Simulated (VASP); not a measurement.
# B4C with r2SCAN: from relaxation to properties, part 4 of 6

Wanted: the relaxed cell of B4C and its properties. Left out of this account: 1 further run (relaxation: it shows nothing beyond the runs told). The start is a computed cell from the Materials Project.

VASP 6.6.1; r2SCAN; plane waves and PAW (B, C).

So far, gap on the k-mesh (eV): step 2 (relaxing cell and atoms (r2SCAN)) 1.83; step 5 (total and projected DOS (r2SCAN)) 1.82.

### 6. Volume scan with r2SCAN

An equation of state needs energies on both sides of the minimum, all on one mesh and cutoff.

INCAR

```
SYSTEM = B4C
PREC = Accurate
ENCUT = 520
EDIFF = 1E-06
NELM = 100
ISMEAR = 0
SIGMA = 0.05
LREAL = .FALSE.
ALGO = Normal
METAGGA = R2SCAN
LASPH = .TRUE.
NBANDS = 39
LORBIT = 11
LWAVE = .FALSE.
LCHARG = .FALSE.
KPAR = 8
ISIF = 2
```

POSCAR

```
B4C
1.0
    2.7595429778      1.5932228811      3.9439937924
   -2.7595429778      1.5932228811      3.9439937924
    0.0000000000     -3.1864457621      3.9439937924
B C
12 3
Direct
    0.3085079132      0.8064316762      0.8064316762
    0.8064316762      0.8064316762      0.3085079132
    0.8064316762      0.3085079132      0.8064316762
    0.6914920868      0.1935683238      0.1935683238
    0.1935683238      0.1935683238      0.6914920868
    0.1935683238      0.6914920868      0.1935683238
    0.6702753700      0.9940468588      0.9940468588
    0.9940468588      0.9940468588      0.6702753700
    0.9940468588      0.6702753700      0.9940468588
    0.3297246300      0.0059531412      0.0059531412
    0.0059531412      0.0059531412      0.3297246300
    0.0059531412      0.3297246300      0.0059531412
    0.6098436995      0.6098436995      0.6098436995
    0.3901563005      0.3901563005      0.3901563005
    0.5000000000      0.5000000000      0.5000000000
```

KPOINTS

```
Automatic mesh
0
Gamma
4 4 4
0 0 0
```

The projector-augmented-wave data sets are B and C (PBE family, release 64).

Launch:

```
mpirun -np 8 vasp_std
```

Log:

```text
[... set-up lines as in an earlier step ...]
 entering main loop
       N       E                     dE             d eps       ncg     rms          rms(c)
DAV:   1     0.108879620206E+03    0.10888E+03   -0.23524E+04  1014   0.118E+03
DAV:   2    -0.124002190564E+03   -0.23288E+03   -0.21522E+03  1296   0.245E+02
DAV:   3    -0.133333137310E+03   -0.93309E+01   -0.92361E+01  1324   0.437E+01
DAV:   4    -0.133426640637E+03   -0.93503E-01   -0.93362E-01  1301   0.478E+00
DAV:   5    -0.133428022813E+03   -0.13822E-02   -0.13819E-02  1273   0.568E-01    0.152E+01
DAV:   6    -0.119099723353E+03    0.14328E+02   -0.55794E+00  1236   0.127E+01    0.895E+00
DAV:   7    -0.118372309315E+03    0.72741E+00   -0.26608E+00  1215   0.749E+00    0.343E+00
DAV:   8    -0.118335987983E+03    0.36321E-01   -0.27500E-01  1237   0.264E+00    0.103E+00
DAV:   9    -0.118336214336E+03   -0.22635E-03   -0.25280E-02  1260   0.799E-01    0.270E-01
DAV:  10    -0.118336466587E+03   -0.25225E-03   -0.21833E-03  1228   0.233E-01    0.951E-02
DAV:  11    -0.118336546907E+03   -0.80320E-04   -0.26645E-04  1292   0.893E-02    0.233E-02
DAV:  12    -0.118336546694E+03    0.21311E-06   -0.27621E-05  1268   0.284E-02    0.977E-03
DAV:  13    -0.118336546723E+03   -0.29145E-07   -0.70040E-06  1308   0.164E-02
   1 F= -.11833655E+03 E0= -.11833655E+03  d E =-.167006E-10
```

The job ended after 1.8 min (8 MPI ranks of AMD EPYC 7R43, shared host; peak memory 1.9 GiB).

OUTCAR, selected parts (step 6):

```text
   ENCUT  =  520.0 eV  38.22 Ry    6.18 a.u.   9.43  9.43  9.43*2*pi/ulx,y,z

   NELECT =      48.0000    total number of electrons

 E-fermi :   5.6244

 k-point     1 :       0.0000    0.0000    0.0000
  band No.  band energies     occupation
    ...
     20       3.5130      2.00000
     21       4.3861      2.00000
     22       4.3861      2.00000
     23       5.3521      2.00000
     24       5.3521      2.00000
     25       8.4130      0.00000
     26       8.4130      0.00000
     27      11.0407      0.00000
     28      11.8630      0.00000
     29      11.8630      0.00000
    ...

  Total       10.6330747     10.6330747     12.8341427      0.0000000      0.0000000      0.0000000
  in kB      163.7450869    163.7450869    197.6406512      0.0000000      0.0000000      0.0000000
  external PRESSURE =     175.0436083 kB  Pullay stress =       0.0000000 kB

 POSITION                                       TOTAL-FORCE (eV/Angst)
 -----------------------------------------------------------------------------------
     -1.37404     -0.79330      7.57788         0.236576      0.136587     -0.040029
      0.00000      1.58661      7.57788         0.000000     -0.273175     -0.040029
      1.37404     -0.79330      7.57788        -0.236576      0.136587     -0.040029
      1.37404      0.79330      4.25411        -0.236576     -0.136587      0.040029
      0.00000     -1.58661      4.25411         0.000000      0.273175      0.040029
     -1.37404      0.79330      4.25411         0.236576     -0.136587      0.040029
     -0.89346     -0.51584     10.48459        -0.056982     -0.032899     -0.210737
      0.00000      1.03168     10.48459         0.000000      0.065797     -0.210737
      0.89346     -0.51584     10.48459         0.056982     -0.032899     -0.210737
      0.89346      0.51584      1.34739         0.056982      0.032899      0.210737
      0.00000     -1.03168      1.34739         0.000000     -0.065797      0.210737
     -0.89346      0.51584      1.34739        -0.056982      0.032899      0.210737
      0.00000      0.00000      7.21566         0.000000      0.000000      1.079914
      0.00000      0.00000      4.61632         0.000000     -0.000000     -1.079914
      0.00000      0.00000      5.91599         0.000000      0.000000      0.000000
 -----------------------------------------------------------------------------------
    total drift:                               -0.000000      0.000000     -0.000000

  FREE ENERGIE OF THE ION-ELECTRON SYSTEM (eV)
  ---------------------------------------------------
  free  energy   TOTEN  =      -118.3365467232 eV

  energy  without entropy=     -118.3365467232  energy(sigma->0) =     -118.33654672

[... 3 parts as in an earlier step ...]

[... 13 further parts left out ...]
```

The scan keeps the cell's shape and the fractional positions fixed.

Numbers from this step:

```
bands                          : 39
irreducible k-points           : 13
free energy (TOTEN)            : -118.3365 eV
Fermi energy                   : 5.624 eV
pressure                       : 17.50 GPa
valence top at k               : 0.25, 0, 0
gap on the k-mesh              : 1.912 eV
least direct gap on the k-mesh : 1.915 eV
```

Force by atom:

```csv
atom,x (eV/Å),y (eV/Å),z (eV/Å),size
B1,0.24,0.14,-0.04,0.28
B2,0.00,-0.27,-0.04,0.28
B3,-0.24,0.14,-0.04,0.28
B4,-0.24,-0.14,0.04,0.28
B5,0.00,0.27,0.04,0.28
B6,0.24,-0.14,0.04,0.28
B7,-0.06,-0.03,-0.21,0.22
B8,0.00,0.07,-0.21,0.22
B9,0.06,-0.03,-0.21,0.22
B10,0.06,0.03,0.21,0.22
B11,0.00,-0.07,0.21,0.22
B12,-0.06,0.03,0.21,0.22
C13,0.00,0.00,1.08,1.08
C14,0.00,0.00,-1.08,1.08
C15,0.00,0.00,0.00,0.00
```

The pressure here is 17.50 GPa.

### 7. Volume scan with r2SCAN (run 2)

INCAR is that of step 6.

Edit POSCAR of step 6 so:

```diff
@@ -2,5 +2,5 @@
 1.0
-    2.7595429778      1.5932228811      3.9439937924
-   -2.7595429778      1.5932228811      3.9439937924
-    0.0000000000     -3.1864457621      3.9439937924
+    2.7789770194      1.6044431302      3.9717693117
+   -2.7789770194      1.6044431302      3.9717693117
+    0.0000000000     -3.2088862604      3.9717693117
 B C
```

KPOINTS is that of step 6.

Launch:

```
mpirun -np 8 vasp_std
```

Log:

```text
[... set-up lines as in an earlier step ...]
 entering main loop
       N       E                     dE             d eps       ncg     rms          rms(c)
DAV:   1     0.110983438334E+03    0.11098E+03   -0.23275E+04  1014   0.118E+03
DAV:   2    -0.123745404771E+03   -0.23473E+03   -0.21885E+03  1326   0.245E+02
DAV:   3    -0.133211982989E+03   -0.94666E+01   -0.93721E+01  1332   0.436E+01
DAV:   4    -0.133310310043E+03   -0.98327E-01   -0.98181E-01  1316   0.483E+00
DAV:   5    -0.133311798391E+03   -0.14883E-02   -0.14881E-02  1251   0.581E-01    0.148E+01
DAV:   6    -0.119262434115E+03    0.14049E+02   -0.53486E+00  1273   0.124E+01    0.875E+00
DAV:   7    -0.118572587801E+03    0.68985E+00   -0.25088E+00  1199   0.725E+00    0.337E+00
DAV:   8    -0.118535563920E+03    0.37024E-01   -0.27037E-01  1260   0.259E+00    0.101E+00
DAV:   9    -0.118535721148E+03   -0.15723E-03   -0.23981E-02  1214   0.782E-01    0.260E-01
DAV:  10    -0.118536020859E+03   -0.29971E-03   -0.20851E-03  1221   0.229E-01    0.905E-02
DAV:  11    -0.118536101254E+03   -0.80394E-04   -0.25378E-04  1284   0.879E-02    0.225E-02
DAV:  12    -0.118536101996E+03   -0.74220E-06   -0.27664E-05  1245   0.284E-02    0.934E-03
DAV:  13    -0.118536102063E+03   -0.66847E-07   -0.64467E-06  1308   0.159E-02
   1 F= -.11853610E+03 E0= -.11853610E+03  d E =-.150301E-13
```

Elapsed: 2 min, on 8 MPI ranks; peak memory 1.9 GiB; 14 min of CPU time.

OUTCAR, selected parts (step 7):

```text
   ENCUT  =  520.0 eV  38.22 Ry    6.18 a.u.   9.49  9.49  9.49*2*pi/ulx,y,z

   NELECT =      48.0000    total number of electrons

 E-fermi :   5.4717

 k-point     1 :       0.0000    0.0000    0.0000
  band No.  band energies     occupation
    ...
     20       3.3597      2.00000
     21       4.2097      2.00000
     22       4.2097      2.00000
     23       5.1634      2.00000
     24       5.1634      2.00000
     25       8.1568      0.00000
     26       8.1568      0.00000
     27      10.7786      0.00000
     28      11.6053      0.00000
     29      11.6053      0.00000
    ...

  Total        6.9194222      6.9194222      8.3452354     -0.0000000     -0.0000000      0.0000000
  in kB      104.3364035    104.3364035    125.8359190     -0.0000000     -0.0000000      0.0000000
  external PRESSURE =     111.5029087 kB  Pullay stress =       0.0000000 kB

 POSITION                                       TOTAL-FORCE (eV/Angst)
 -----------------------------------------------------------------------------------
     -1.38372     -0.79889      7.63124         0.152023      0.087770     -0.027949
      0.00000      1.59778      7.63124         0.000000     -0.175541     -0.027949
      1.38372     -0.79889      7.63124        -0.152023      0.087770     -0.027949
      1.38372      0.79889      4.28406        -0.152023     -0.087770      0.027949
      0.00000     -1.59778      4.28406         0.000000      0.175541      0.027949
     -1.38372      0.79889      4.28406         0.152023     -0.087770      0.027949
     -0.89975     -0.51947     10.55843        -0.038239     -0.022077     -0.138005
      0.00000      1.03895     10.55843         0.000000      0.044154     -0.138005
      0.89975     -0.51947     10.55843         0.038239     -0.022077     -0.138005
      0.89975      0.51947      1.35688         0.038239      0.022077      0.138005
      0.00000     -1.03895      1.35688         0.000000     -0.044154      0.138005
     -0.89975      0.51947      1.35688        -0.038239      0.022077      0.138005
      0.00000      0.00000      7.26648         0.000000      0.000000      0.693562
      0.00000      0.00000      4.64883         0.000000      0.000000     -0.693562
      0.00000      0.00000      5.95765         0.000000      0.000000     -0.000000
 -----------------------------------------------------------------------------------
    total drift:                               -0.000000      0.000000     -0.000000

  FREE ENERGIE OF THE ION-ELECTRON SYSTEM (eV)
  ---------------------------------------------------
  free  energy   TOTEN  =      -118.5361020626 eV

  energy  without entropy=     -118.5361020626  energy(sigma->0) =     -118.53610206

[... 4 parts as in an earlier step ...]

[... 12 further parts left out ...]
```

This step gave:

```
free energy (TOTEN)            : -118.5361 eV
Fermi energy                   : 5.472 eV
pressure                       : 11.15 GPa
gap on the k-mesh              : 1.883 eV
least direct gap on the k-mesh : 1.888 eV
```

Force by atom:

```csv
atom,x (eV/Å),y (eV/Å),z (eV/Å),size
B1,0.152,0.088,-0.028,0.178
B2,0.000,-0.176,-0.028,0.178
B3,-0.152,0.088,-0.028,0.178
B4,-0.152,-0.088,0.028,0.178
B5,0.000,0.176,0.028,0.178
B6,0.152,-0.088,0.028,0.178
B7,-0.038,-0.022,-0.138,0.145
B8,0.000,0.044,-0.138,0.145
B9,0.038,-0.022,-0.138,0.145
B10,0.038,0.022,0.138,0.145
B11,0.000,-0.044,0.138,0.145
B12,-0.038,0.022,0.138,0.145
C13,0.000,0.000,0.694,0.694
C14,0.000,0.000,-0.694,0.694
C15,0.000,0.000,0.000,0.000
```

The pressure falls from 17.50 to 11.15 GPa.

The run ends at a pressure of 11.15 GPa, with forces up to 0.69 eV/Å.

### 8. Volume scan with r2SCAN (run 3)

INCAR is that of step 7.

Edit POSCAR of step 7 so:

```diff
@@ -2,5 +2,5 @@
 1.0
-    2.7789770194      1.6044431302      3.9717693117
-   -2.7789770194      1.6044431302      3.9717693117
-    0.0000000000     -3.2088862604      3.9717693117
+    2.7981429838      1.6155086049      3.9991616898
+   -2.7981429838      1.6155086049      3.9991616898
+    0.0000000000     -3.2310172098      3.9991616898
 B C
```

KPOINTS is that of step 7.

Launch:

```
mpirun -np 8 vasp_std
```

Log:

```text
[... set-up lines as in an earlier step ...]
 entering main loop
       N       E                     dE             d eps       ncg     rms          rms(c)
DAV:   1     0.103385767120E+03    0.10339E+03   -0.23147E+04  1014   0.118E+03
DAV:   2    -0.123335904658E+03   -0.22672E+03   -0.21043E+03  1324   0.241E+02
DAV:   3    -0.133026506898E+03   -0.96906E+01   -0.95959E+01  1332   0.441E+01
DAV:   4    -0.133128953366E+03   -0.10245E+00   -0.10230E+00  1300   0.497E+00
[...]
DAV:  11    -0.118651703210E+03   -0.79677E-04   -0.25067E-04  1292   0.879E-02    0.221E-02
DAV:  12    -0.118651704535E+03   -0.13254E-05   -0.28267E-05  1221   0.285E-02    0.931E-03
DAV:  13    -0.118651704646E+03   -0.11084E-06   -0.63180E-06  1309   0.159E-02
   1 F= -.11865170E+03 E0= -.11865170E+03  d E =-.128434E-19
```

It took 1.7 min on 8 MPI ranks; peak memory 1.9 GiB.

Parts of OUTCAR (step 8):

```text
  Total        3.3883133      3.3883133      4.0796524      0.0000000     -0.0000000      0.0000000
  in kB       50.0489242     50.0489242     60.2607252      0.0000000     -0.0000000      0.0000000
  external PRESSURE =      53.4528579 kB  Pullay stress =       0.0000000 kB

 POSITION                                       TOTAL-FORCE (eV/Angst)
 -----------------------------------------------------------------------------------
     -1.39326     -0.80440      7.68387         0.072189      0.041678     -0.016768
      0.00000      1.60880      7.68387         0.000000     -0.083356     -0.016768
      1.39326     -0.80440      7.68387        -0.072189      0.041678     -0.016768
      1.39326      0.80440      4.31361        -0.072189     -0.041678      0.016768
      0.00000     -1.60880      4.31361         0.000000      0.083356      0.016768
     -1.39326      0.80440      4.31361         0.072189     -0.041678      0.016768
     -0.90596     -0.52306     10.63125        -0.020827     -0.012024     -0.070169
      0.00000      1.04611     10.63125         0.000000      0.024049     -0.070169
      0.90596     -0.52306     10.63125         0.020827     -0.012024     -0.070169
      0.90596      0.52306      1.36624         0.020827      0.012024      0.070169
      0.00000     -1.04611      1.36624         0.000000     -0.024049      0.070169
     -0.90596      0.52306      1.36624        -0.020827      0.012024      0.070169
      0.00000      0.00000      7.31659         0.000000      0.000000      0.333217
      0.00000      0.00000      4.68089         0.000000      0.000000     -0.333217
      0.00000      0.00000      5.99874         0.000000      0.000000     -0.000000
 -----------------------------------------------------------------------------------
    total drift:                               -0.000000      0.000000     -0.000000

  FREE ENERGIE OF THE ION-ELECTRON SYSTEM (eV)
  ---------------------------------------------------
  free  energy   TOTEN  =      -118.6517046460 eV

  energy  without entropy=     -118.6517046460  energy(sigma->0) =     -118.65170465

[... 1 part as in an earlier step ...]

[... 2 further parts left out ...]
[key lines of the parts left out:]
E-fermi :   5.3497
```

The pressure falls from 11.15 to 5.35 GPa.

The run ends at a pressure of 5.35 GPa, with forces up to 0.33 eV/Å.

### 9. Volume scan with r2SCAN (run 4)

INCAR is that of step 8.

Edit POSCAR of step 8 so:

```diff
@@ -2,5 +2,5 @@
 1.0
-    2.7981429838      1.6155086049      3.9991616898
-   -2.7981429838      1.6155086049      3.9991616898
-    0.0000000000     -3.2310172098      3.9991616898
+    2.8170499288      1.6264245347      4.0261838723
+   -2.8170499288      1.6264245347      4.0261838723
+    0.0000000000     -3.2528490694      4.0261838723
 B C
```

KPOINTS is that of step 8.

Launch:

```
mpirun -np 8 vasp_std
```

Log:

```text
[... set-up lines as in an earlier step ...]
 entering main loop
       N       E                     dE             d eps       ncg     rms          rms(c)
DAV:   1     0.998246693442E+02    0.99825E+02   -0.22961E+04  1014   0.117E+03
DAV:   2    -0.123854041872E+03   -0.22368E+03   -0.20755E+03  1310   0.235E+02
DAV:   3    -0.132794980898E+03   -0.89409E+01   -0.88549E+01  1324   0.423E+01
DAV:   4    -0.132888718108E+03   -0.93737E-01   -0.93567E-01  1300   0.472E+00
[...]
DAV:  11    -0.118690348760E+03   -0.78435E-04   -0.25107E-04  1308   0.884E-02    0.221E-02
DAV:  12    -0.118690350553E+03   -0.17933E-05   -0.29128E-05  1199   0.288E-02    0.956E-03
DAV:  13    -0.118690350717E+03   -0.16359E-06   -0.63341E-06  1316   0.161E-02
   1 F= -.11869035E+03 E0= -.11869035E+03  d E =-.709345E-11
```

The job ended after 1.7 min (8 MPI ranks; peak memory 1.9 GiB).

From OUTCAR (step 9):

```text
  Total        0.0290922      0.0290922      0.0255605      0.0000000      0.0000000      0.0000000
  in kB        0.4211283      0.4211283      0.3700045      0.0000000      0.0000000      0.0000000
  external PRESSURE =       0.4040871 kB  Pullay stress =       0.0000000 kB

 POSITION                                       TOTAL-FORCE (eV/Angst)
 -----------------------------------------------------------------------------------
     -1.40268     -0.80984      7.73579        -0.003249     -0.001876     -0.006416
      0.00000      1.61967      7.73579         0.000000      0.003752     -0.006416
      1.40268     -0.80984      7.73579         0.003249     -0.001876     -0.006416
      1.40268      0.80984      4.34276         0.003249      0.001876      0.006416
      0.00000     -1.61967      4.34276         0.000000     -0.003752      0.006416
     -1.40268      0.80984      4.34276        -0.003249      0.001876      0.006416
     -0.91208     -0.52659     10.70308        -0.004702     -0.002714     -0.006950
      0.00000      1.05318     10.70308         0.000000      0.005429     -0.006950
      0.91208     -0.52659     10.70308         0.004702     -0.002714     -0.006950
      0.91208      0.52659      1.37547         0.004702      0.002714      0.006950
      0.00000     -1.05318      1.37547         0.000000     -0.005429      0.006950
     -0.91208      0.52659      1.37547        -0.004702      0.002714      0.006950
      0.00000      0.00000      7.36603         0.000000      0.000000     -0.002776
      0.00000      0.00000      4.71252         0.000000      0.000000      0.002776
      0.00000      0.00000      6.03928         0.000000      0.000000      0.000000
 -----------------------------------------------------------------------------------
    total drift:                               -0.000000      0.000000     -0.000000

  FREE ENERGIE OF THE ION-ELECTRON SYSTEM (eV)
  ---------------------------------------------------
  free  energy   TOTEN  =      -118.6903507166 eV

  energy  without entropy=     -118.6903507166  energy(sigma->0) =     -118.69035072

[... 2 parts as in an earlier step ...]

[... 1 further part left out ...]
[key lines of the parts left out:]
E-fermi :   5.0799
```

The pressure falls from 5.35 to 0.04 GPa.

The run ends at a pressure of 0.04 GPa, with forces up to 0.0088 eV/Å.

(Continued in part 5 of 6.)

[Lines on the potential files, build, host, timing and source positions are cut from VASP's logs without a mark.]

[Logs are printed without paths, hosts, clocks, repeated set-up lines and the standing remarks that a program may print on its own settings, such as how far it seeks lower states.]

[Hosts, paths, dates, database ids (printed as entryN), source tags and the programs' standing remarks are cut or masked in the printed files.]

[A measured line is paired with the nearest computed mode of its activity, which favours agreement.]

[In band tables of VASP the shares of atoms and orbitals are scaled to a sum of 1 inside the atoms' spheres.]
